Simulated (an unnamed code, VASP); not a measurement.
# CdCo3N in two plane-wave programs, part 3 of 3

Wanted: the spread between two codes on one cell, functional and k mesh. The cell is taken from a series of runs on this material, whose earlier steps may have relaxed, scaled, displaced or heated it; both programs get it as it stands.

VASP 6.6.1 and the unnamed code.

So far: Starting point; the unnamed code: relaxation of cell and atoms, PBEsol, pair 1; VASP: relaxation of cell and atoms, PBEsol, pair 1; Comparison; the unnamed code: relaxation of cell and atoms, PBEsol, pair 2.

**6. VASP: relaxation of cell and atoms, PBEsol, pair 2**

Level of this step: PBEsol, spin-polarised from a ferromagnetic start; plane waves and PAW (Cd, Co, N) (VASP).

The same cell, functional, mesh and smearing now go to VASP, with its own data sets.

Contents of INCAR:

```
SYSTEM = CdCo3N
PREC = Accurate
ENCUT = 600
EDIFF = 1E-07
NELM = 200
ISMEAR = 0
SIGMA = 0.1
LREAL = .FALSE.
ALGO = Normal
GGA = PS
NBANDS = 32
ISPIN = 2
MAGMOM = -0.04 0.97 0.97 0.97 0.07
LASPH = .TRUE.
LMAXMIX = 4
LORBIT = 11
LWAVE = .FALSE.
LCHARG = .FALSE.
ISIF = 3
IBRION = 2
NSW = 80
EDIFFG = -0.005
GGA_COMPAT = .FALSE.
NELMIN = 4
KPAR = 2
```

Contents of POSCAR:

```
CdCo3N
1.0
    3.7815140000      0.0000000000      0.0000000000
    0.0000000000      3.7815140000      0.0000000000
    0.0000000000      0.0000000000      3.7815140000
Cd Co N
1 3 1
Direct
    0.0000000000      0.0000000000      0.0000000000
    0.0000000000      0.5000000000      0.5000000000
    0.5000000000      0.0000000000      0.5000000000
    0.5000000000      0.5000000000      0.0000000000
    0.5000000000      0.5000000000      0.5000000000
```

Contents of KPOINTS:

```
Automatic mesh
0
Gamma
10 10 10
0 0 0
```

Potentials, in the order of the species: Cd, Co and N (PBE family, release 64).

Command:

```bash
$ mpirun -np 2 vasp_std
```

Numbers of over 12 decimals in the logs are rounded to 6 here.

The program printed:

```text
[banner, memory and clock lines left out]
running    2 mpi-ranks, on    1 nodes
[...]
[... a notice as in an earlier step ...]

 LDA part: xc-table for (Slater+PW92), standard interpolation
 POSCAR, INCAR and KPOINTS ok, starting setup
[...]
entering main loop
       N       E                     dE             d eps       ncg     rms          rms(c)
DAV:   1     0.388106759492E+03    0.38811E+03   -0.22395E+04  7296   0.194E+03
DAV:   2    -0.449645843140E+01   -0.39260E+03   -0.36545E+03  7224   0.407E+02
DAV:   3    -0.373756842765E+02   -0.32879E+02   -0.31248E+02  8224   0.141E+02
DAV:   4    -0.382689067287E+02   -0.89322E+00   -0.89002E+00  7904   0.234E+01
[...]
DAV:  15    -0.333187088275E+02   -0.28845E-06   -0.21506E-06  8464   0.142E-02    0.716E-03
DAV:  16    -0.333187085601E+02    0.26748E-06   -0.46820E-07  8592   0.729E-03    0.294E-03
DAV:  17    -0.333187084846E+02    0.75509E-07   -0.18250E-07  5400   0.374E-03
   1 F= -.33318708E+02 E0= -.33307424E+02  d E =-.333187E+02  mag=     3.0282
[...]
DAV:  10    -0.333185099483E+02   -0.75348E-07   -0.80569E-08  3824   0.354E-03
   2 F= -.33318510E+02 E0= -.33307178E+02  d E =0.198536E-03  mag=     3.0641
 trial-energy change:    0.000199  1 .order    0.000191   -0.002391    0.002773
 step:   0.4608(harm=  0.4630)  dis= 0.00000  next Energy=   -33.319259 (dE=-0.550E-03)
[...]
N       E                     dE             d eps       ncg     rms          rms(c)
DAV:   1    -0.333289173058E+02   -0.10407E-01   -0.14780E-01  7192   0.458E+00    0.762E-01
DAV:   2    -0.333232721506E+02    0.56452E-02   -0.46934E-02  7592   0.324E+00    0.477E-01
DAV:   3    -0.333197061337E+02    0.35660E-02   -0.12172E-02  8400   0.195E+00    0.287E-01
DAV:   4    -0.333193830961E+02    0.32304E-03   -0.85529E-04  9160   0.306E-01    0.145E-01
[...]
DAV:   8    -0.333192558632E+02    0.39608E-06   -0.61463E-07  8864   0.813E-03    0.345E-03
DAV:   9    -0.333192557122E+02    0.15098E-06   -0.63852E-08  4720   0.351E-03    0.788E-04
DAV:  10    -0.333192556644E+02    0.47783E-07   -0.34185E-08  3696   0.239E-03
   3 F= -.33319256E+02 E0= -.33307953E+02  d E =-.547180E-03  mag=     3.0451
[...]
reached required accuracy - stopping structural energy minimisation
```

From OUTCAR (step 6):

```text
  Total        0.0029207      0.0029207      0.0029207     -0.0000000      0.0000000      0.0000000
  in kB        0.0862050      0.0862050      0.0862050     -0.0000000      0.0000000      0.0000000
  external PRESSURE =       0.0862050 kB  Pullay stress =       0.0000000 kB

 POSITION                                       TOTAL-FORCE (eV/Angst)
 -----------------------------------------------------------------------------------
      0.00000      0.00000      0.00000        -0.000000     -0.000000      0.000000
      0.00000      1.89317      1.89317         0.000000      0.000000      0.000000
      1.89317      0.00000      1.89317        -0.000000      0.000000      0.000000
      1.89317      1.89317      0.00000        -0.000000     -0.000000      0.000000
      1.89317      1.89317      1.89317         0.000000     -0.000000      0.000000
 -----------------------------------------------------------------------------------
    total drift:                                0.000000      0.000000     -0.000000

  FREE ENERGIE OF THE ION-ELECTRON SYSTEM (eV)
  ---------------------------------------------------
  free  energy   TOTEN  =       -33.3192556644 eV

  energy  without entropy=      -33.2966501545  energy(sigma->0) =      -33.30795291

 magnetization (x)
# of ion       s       p       d       tot
------------------------------------------
    1       -0.014  -0.023  -0.009  -0.046
    2        0.005  -0.001   1.021   1.025
    3        0.005  -0.001   1.021   1.025
    4        0.005  -0.001   1.021   1.025
    5        0.000   0.067   0.000   0.067
--------------------------------------------------
tot          0.001   0.040   3.055   3.096

[... 1 part as in an earlier step ...]

[... 3 further parts left out ...]
[key lines of the parts left out:]
E-fermi :   8.4094
```

**7. Comparison**

What differs besides the data sets and the points named for the pairs above, as far as they apply: the data sets hold 76 valence electrons in the unnamed code (on its PAW soft_1 files) and 44 in VASP. Total energies have different zeros and are not compared.

Both answers:

```
                                         quantity  unnamed  VASP  difference
                                      volume (Å³)   54.18  54.28     -0.20 %
edge a after relaxation, in the typed setting (Å)   3.784  3.786     -0.07 %
                                total moment (μB)    3.04   3.05        0.00
                               moment on Co2 (μB)    0.97   1.02       -0.05
                               moment on Co3 (μB)    0.97   1.02       -0.05
                               moment on Co4 (μB)    0.97   1.02       -0.05
                                moment on N5 (μB)    0.07   0.07        0.00
```

**8. Summary of results**

```
difference in volume (relaxation of cell and atoms, PBEsol, pair 1) : -0.19 %
difference in volume (relaxation of cell and atoms, PBEsol, pair 2) : -0.20 %
```

In words: The difference in volume is -0.20 % (relaxation of cell and atoms, PBEsol, pair 2), within the 1.2 % picked in this series as the mark of a large difference, as far as the stopping tolerances let one tell. The data sets hold unlike numbers of valence electrons (76 in the unnamed code and 44 in VASP), so part of the differences may come from the potentials. 1 further pair of this series is not shown here. How closely two codes agree says nothing of how well the functional describes the real material.

[Lines on the potential files, build, host, timing and source positions are cut from VASP's logs without a mark.]

[Logs are printed without paths, hosts, clocks, repeated set-up lines and the standing remarks that a program may print on its own settings, such as how far it seeks lower states.]

[Hosts, paths, dates, database ids (printed as entryN), source tags and the programs' standing remarks are cut or masked in the printed files.]

[VASP runs that did not converge can be left out without a line of their own.]
